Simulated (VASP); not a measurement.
# ZnNi (P4/mmm) in VASP: single point with r2SCAN

Aim: the single point of ZnNi with r2SCAN.

Everything below comes from runs of VASP 6.6.1. Logs are shortened: lines on timing, memory, paths and dates and some standing lists are left out, and cuts for length are marked.

## Step 1: The structure

It takes space group P4/mmm (No. 123, tetragonal). The conventional cell has a = 2.691 Å, b = 2.691 Å, c = 3.192 Å, α = 90.00°, β = 90.00°, γ = 90.00°. Around Zn (site symmetry 4/mmm) lie 8 Ni at 2.48 Å and 4 Zn at 2.69 Å. Ni (site symmetry 4/mmm) is surrounded by 8 Zn at 2.48 Å and 4 Ni at 2.69 Å.

The cell comes from a database or a generator and needn't be the stable form of this composition.

## Step 2: Single point, r2SCAN

File POSCAR:

```
ZnNi
1.0
    2.6913440283      0.0000000000      0.0000000000
    0.0000000000      2.6913440283      0.0000000000
    0.0000000000      0.0000000000      3.1921065905
Zn Ni
1 1
Direct
    0.5000000000      0.5000000000      0.5000000000
    0.0000000000      0.0000000000      0.0000000000
```

File INCAR.step1:

```
ALGO     = Normal         # electronic algorithm
EDIFF    = 1E-4           # SCF threshold, eV
ENCUT    = 520            # plane-wave cutoff, eV
GGA      = PE             # functional
ISMEAR   = 0              # smearing method
LASPH    = True           # aspherical terms in the spheres
LCHARG   = False          # write CHGCAR
LREAL    = False          # projectors in reciprocal space
LWAVE    = True           # write WAVECAR
NBANDS   = 18             # bands
NELM     = 100            # most SCF steps
PREC     = Accurate       # precision mode
SIGMA    = 0.1            # smearing width, eV
```

File INCAR.step2:

```
ALGO     = Normal         # electronic algorithm
EDIFF    = 1E-7           # SCF threshold, eV
ENCUT    = 520            # plane-wave cutoff, eV
ISIF     = 2              # what is computed and relaxed
ISMEAR   = 0              # smearing method
ISTART   = 1            
LASPH    = True           # aspherical terms in the spheres
LCHARG   = False          # write CHGCAR
LMIXTAU  = True         
LREAL    = False          # projectors in reciprocal space
LWAVE    = False          # write WAVECAR
METAGGA  = R2SCAN         # meta-GGA
NBANDS   = 18             # bands
NELM     = 100            # most SCF steps
PREC     = Accurate       # precision mode
SIGMA    = 0.1            # smearing width, eV
```

File KPOINTS:

```
k-points
0
Gamma
  20 20 16
```

Potentials or basis: VASP PAW PBE potentials, release 64 (Zn, Ni).

Launch:

```bash
$ cat potpaw_PBE.64/Zn/POTCAR potpaw_PBE.64/Ni/POTCAR > POTCAR
$ cp INCAR.step1 INCAR
$ mpirun -np 1 vasp_std > vasp.out
$ cp INCAR.step2 INCAR
$ mpirun -np 1 vasp_std > vasp.out
```

OUTCAR:

```text
EDIFF = 1E-7
   ENCUT = 520
   ISIF = 2
   ISMEAR = 0
   ISTART = 1
   LASPH = True
   LREAL = False
   METAGGA = R2SCAN
   NELM = 100
   PREC = Accurate

 ion  position               nearest neighbor table
   1  0.500  0.500  0.500-   2 2.48   2 2.48   2 2.48   2 2.48   2 2.48   2 2.48   2 2.48   2 2.48

   2  0.000  0.000  0.000-   1 2.48   1 2.48   1 2.48   1 2.48   1 2.48   1 2.48   1 2.48   1 2.48

  LATTYP: Found a simple tetragonal cell.
 ALAT       =     2.6913440283
 C/A-ratio  =     1.1860641215

  Lattice vectors:

 A1 = (   2.6913440283,   0.0000000000,   0.0000000000)
 A2 = (   0.0000000000,   2.6913440283,   0.0000000000)
 A3 = (   0.0000000000,   0.0000000000,   3.1921065905)

Analysis of symmetry for initial positions (statically):
=====================================================================
 Subroutine PRICEL returns:
 Original cell was already a primitive cell.

 Routine SETGRP: Setting up the symmetry group for a
 simple tetragonal supercell.

 Subroutine GETGRP returns: Found 16 space group operations
 (whereof 16 operations were pure point group operations)
 out of a pool of 16 trial point group operations.

The static configuration has the point symmetry D_4h.

Analysis of symmetry for dynamics (positions and initial velocities):
=====================================================================
 Subroutine PRICEL returns:
 Original cell was already a primitive cell.

 Routine SETGRP: Setting up the symmetry group for a
 simple tetragonal supercell.

 Subroutine GETGRP returns: Found 16 space group operations
 (whereof 16 operations were pure point group operations)
 out of a pool of 16 trial point group operations.

The dynamic configuration has the point symmetry D_4h.

 Subroutine INISYM returns: Found 16 space group operations
 (whereof 16 operations are pure point group operations),
 and found     1 'primitive' translations

----------------------------------------------------------------------------------------

                                     Primitive cell

  volume of cell :      23.1215

  direct lattice vectors                    reciprocal lattice vectors
     2.691344028  0.000000000  0.000000000     0.371561565  0.000000000  0.000000000
     0.000000000  2.691344028  0.000000000     0.000000000  0.371561565  0.000000000
     0.000000000  0.000000000  3.192106590     0.000000000  0.000000000  0.313272747

  length of vectors
     2.691344028  2.691344028  3.192106590     0.371561565  0.371561565  0.313272747

  position of ions in fractional coordinates (direct lattice)
     0.500000000  0.500000000  0.500000000
     0.000000000  0.000000000  0.000000000

  ion indices of the primitive-cell ions
   primitive index   ion index
                 1           1
                 2           2

----------------------------------------------------------------------------------------

 KPOINTS: k-points

Automatic generation of k-mesh.
 Grid dimensions read from file:
 generate k-points for:   20   20   16

 Generating k-lattice:

  Cartesian coordinates                     Fractional coordinates (reciprocal lattice)
     0.018578078  0.000000000  0.000000000     0.050000000  0.000000000  0.000000000
     0.000000000  0.018578078  0.000000000     0.000000000  0.050000000  0.000000000
     0.000000000  0.000000000  0.019579547     0.000000000  0.000000000  0.062500000

  Length of vectors
     0.018578078  0.018578078  0.019579547

  Shift w.r.t. Gamma in fractional coordinates (k-lattice)
     0.000000000  0.000000000  0.000000000

 Subroutine IBZKPT returns following result:
 ===========================================

 Found    594 irreducible k-points:

 Following reciprocal coordinates:
            Coordinates               Weight
  0.000000  0.000000  0.000000      1.000000
  0.050000  0.000000  0.000000      4.000000
  0.100000  0.000000  0.000000      4.000000
  0.150000  0.000000  0.000000      4.000000
  0.200000  0.000000  0.000000      4.000000
  0.250000  0.000000  0.000000      4.000000
[... 16 lines left out ...]
  0.150000  0.100000  0.000000      8.000000
  0.200000  0.100000  0.000000      8.000000
 [... further k-points ...]
   k-points           NKPTS =    594   k-points in BZ     NKDIM =    594   number of bands    NBANDS=     18
   number of dos      NEDOS =    301   number of ions     NIONS =      2
   total plane-waves  NPLWV =   9600
   dimension x,y,z NGX =    20 NGY =   20 NGZ =   24
   dimension x,y,z NGXF=    40 NGYF=   40 NGZF=   48
   ions per type =               1   1
   NGX,Y,Z   is equivalent  to a cutoff of  12.35, 12.35, 12.50 a.u.
   NGXF,Y,Z  is equivalent  to a cutoff of  24.71, 24.71, 25.00 a.u.
 SYSTEM =  unknown system
   PREC   = accura    normal or accurate (medium, high low for compatibility)
   ISTART =      1    job   : 0-new  1-cont  2-samecut
   ICHARG =      0    charge: 1-file 2-atom 10-const
   ISPIN  =      1    spin polarized calculation?
   LNONCOLLINEAR =      F non collinear calculations
   LSORBIT =      F    spin-orbit coupling
   LASPH  =      T    aspherical Exc in radial PAW
   ENCUT  =  520.0 eV  38.22 Ry    6.18 a.u.   5.00  5.00  5.94*2*pi/ulx,y,z
   NELM   =    100;   NELMIN=  2; NELMDL=  0     # of ELM steps
   EDIFF  = 0.1E-06   stopping-criterion for ELM
   LREAL  =      F    real-space projection
   EDIFFG = 0.1E-05   stopping-criterion for IOM
   NSW    =      0    number of steps for IOM
   IBRION =     -1    ionic relax: 0-MD 1-quasi-New 2-CG
   NFREE  =      0    steps in history (QN), initial steepest desc. (CG)
   ISIF   =      2    stress and relaxation
   ISYM   =      2    0-nonsym 1-usesym 2-fastsym
   POTIM  = 0.5000    time-step for ionic-motion
   TEBEG  =    0.0;   TEEND  =   0.0 temperature during run
   PSTRESS=    0.0 pullay stress
   NELECT =      22.0000    total number of electrons
   NUPDOWN=      -1.0000    fix difference up-down
   EMIN   =  10.00;   EMAX   =-10.00  energy-range for DOS
   EFERMI =   0.00;   METHOD = LEGACY
   ISMEAR =     0;   SIGMA  =   0.10  broadening in eV -4-tet -1-fermi 0-gaus
   EFERMI_NEDOS =   21; number of points for ismear=-14 and -15
   IALGO  =     38    algorithm
   IMIX   =      4    mixing-type and parameters
     AMIX     =   0.40;   BMIX     =  1.00
     AMIX_MAG =   1.60;   BMIX_MAG =  1.00
  volume/ion in A,a.u.               =      11.56        78.02
  Fermi-wavevector in a.u.,A,eV,Ry     =   1.610190  3.042818 35.275985  2.592712
  Thomas-Fermi vector in A             =   2.705780
   LORBIT       =      0    0 simple, 1 ext, 2 COOP (PROOUT), +10 PAW based schemes
   METAGGA = R2SCAN    functional components
   LHFCALC =     F    Hartree Fock is set to
   AEXX    =    0.0000 exact exchange contribution
   IVDW    =     0    specifies the selected vdW correction
   LEPSILON=     F    determine dielectric tensor
   LRPA    =     F    only Hartree local field effects (RPA)
 non-spin polarized calculation
 Gauss-broadening in eV      SIGMA  =   0.10
  energy-cutoff  :      520.00
  volume of cell :       23.12
 maximum number of plane-waves:       640
   NGX = 11   NGY = 11   NGZ = 11

 number of electron      22.0000013 magnetization

 Free energy of the ion-electron system (eV)
  ---------------------------------------------------
  ext. energy  EPLUGINS =         0.00000000
  ---------------------------------------------------
  free energy    TOTEN  =       -21.36348689 eV

  energy without entropy =      -21.36098612  energy(sigma->0) =      -21.36223650

 E-fermi :   6.3136     XC(G=0): -14.1508

 val. band max:        6.2984309681   @ k =   0.3500   0.2000   0.5000
 cond. band min:       6.3223174260   @ k =   0.5000   0.1000   0.3750
 fundamental gap:      0.0238864579
 Fermi energy:         6.3135556555

 k-point     1 :       0.0000    0.0000    0.0000
  band No.  band energies     occupation
      1      -4.4519      2.00000
      2      -1.7868      2.00000
      3      -1.7010      2.00000
      4      -0.8359      2.00000
      5      -0.8359      2.00000
      6      -0.6518      2.00000
[... 10 lines left out ...]
     17      24.3603      0.00000
     18      30.3301      0.00000

 k-point     2 :       0.0500    0.0000    0.0000
  band No.  band energies     occupation
      1      -4.3945      2.00000
      2      -1.7748      2.00000
      3      -1.6893      2.00000
      4      -0.8464      2.00000
      5      -0.8329      2.00000
      6      -0.6596      2.00000
[... 10 lines left out ...]
     17      24.7272      0.00000
     18      30.0954      0.00000

 k-point     3 :       0.1000    0.0000    0.0000
  band No.  band energies     occupation
      1      -4.2234      2.00000
      2      -1.7412      2.00000
      3      -1.6528      2.00000
      4      -0.8766      2.00000
      5      -0.8241      2.00000
      6      -0.6822      2.00000
[... 10 lines left out ...]
     17      25.8990      0.00000
     18      29.2302      0.00000

 k-point     4 :       0.1500    0.0000    0.0000
  band No.  band energies     occupation
      1      -3.9424      2.00000
      2      -1.6927      2.00000
      3      -1.5891      2.00000
      4      -0.9234      2.00000
      5      -0.8103      2.00000
      6      -0.7172      2.00000
[... 375 lines left out ...]
      4      -0.8843      2.00000
      5      -0.8508      2.00000
      6      -0.7130      2.00000
[... 10 lines left out ...]
     17      26.6959      0.00000
     18      29.1642      0.00000

 k-point    23 :       0.1500    0.1000    0.0000
  band No.  band energies     occupation
      1      -3.7198      2.00000
      2      -1.6342      2.00000
      3      -1.5610      2.00000
      4      -0.9249      2.00000
      5      -0.8494      2.00000
      6      -0.7474      2.00000
[... 10 lines left out ...]
     17      28.0953      0.00000
     18      28.1126      0.00000

 k-point    24 :       0.2000    0.1000    0.0000
  band No.  band energies     occupation
      1      -3.3434      2.00000
      2      -1.5754      2.00000
      3      -1.4762      2.00000
      4      -0.9840      2.00000
      5      -0.8389      2.00000
      6      -0.7871      2.00000
[... 10 lines left out ...]
     17      26.5618      0.00000
     18      27.0630      0.00000

 [... further k-points ...]

------------------------ aborting loop because EDIFF is reached ----------------------------------------

  FORCE on cell =-STRESS in cart. coord.  units (eV):
  Direction    XX          YY          ZZ          XY          YZ          ZX
  --------------------------------------------------------------------------------------
  -------------------------------------------------------------------------------------
  Total        0.1477368      0.1477368      0.1361143      0.0000000     -0.0000000      0.0000000
  in kB       10.2372524     10.2372524      9.4318828      0.0000000     -0.0000000      0.0000000
  external PRESSURE =       9.9687959 kB  Pullay stress =       0.0000000 kB

 VOLUME and BASIS-vectors are now :
 -----------------------------------------------------------------------------
  energy-cutoff  :      520.00
  volume of cell :       23.12
      direct lattice vectors                 reciprocal lattice vectors
     2.691344028  0.000000000  0.000000000     0.371561565  0.000000000  0.000000000
     0.000000000  2.691344028  0.000000000     0.000000000  0.371561565  0.000000000
     0.000000000  0.000000000  3.192106590     0.000000000  0.000000000  0.313272747

 POSITION                                       TOTAL-FORCE (eV/Angst)
 -----------------------------------------------------------------------------------
      1.34567      1.34567      1.59605         0.000000      0.000000      0.000000
      0.00000      0.00000      0.00000         0.000000      0.000000      0.000000
 -----------------------------------------------------------------------------------
    total drift:                               -0.000000      0.000000      0.000000

  FREE ENERGIE OF THE ION-ELECTRON SYSTEM (eV)
  ---------------------------------------------------
  free  energy   TOTEN  =       -21.3634868872 eV

  energy  without entropy=      -21.3609861175  energy(sigma->0) =      -21.36223650
```

Run time: 4.6 min. Hardware: 1 thread of Intel Xeon 6975P-C (Granite Rapids), shared host; peak memory 0.35 GiB.

Results:

* Free energy: -21.3635 eV
* Pressure: 1.0 GPa
* Band gap on the k mesh: none (metal or under the smearing width)

Levels at points of the mesh, in eV from the Fermi level:
```
           k point  band 9  band 10  band 11  band 12  band 13  band 14
(0.00, 0.00, 0.00)   -0.98    -0.98    -0.79     3.89    10.19    10.31
(0.50, 0.00, 0.00)   -2.36    -1.56    -1.06     0.44    11.45    11.68
(0.50, 0.50, 0.00)   -1.44    -0.54    -0.54    -0.25     5.05     5.60
(0.00, 0.00, 0.50)   -1.47    -1.47    -0.94    -0.84    15.10    15.10
(0.50, 0.00, 0.50)   -1.57    -1.24    -1.03    -0.73     3.41     3.90
(0.50, 0.50, 0.50)   -0.80    -0.24     5.72     5.72     5.86     5.86
```

Caveat: the PAW data sets were made with another functional, which shifts forces and pressure a little.
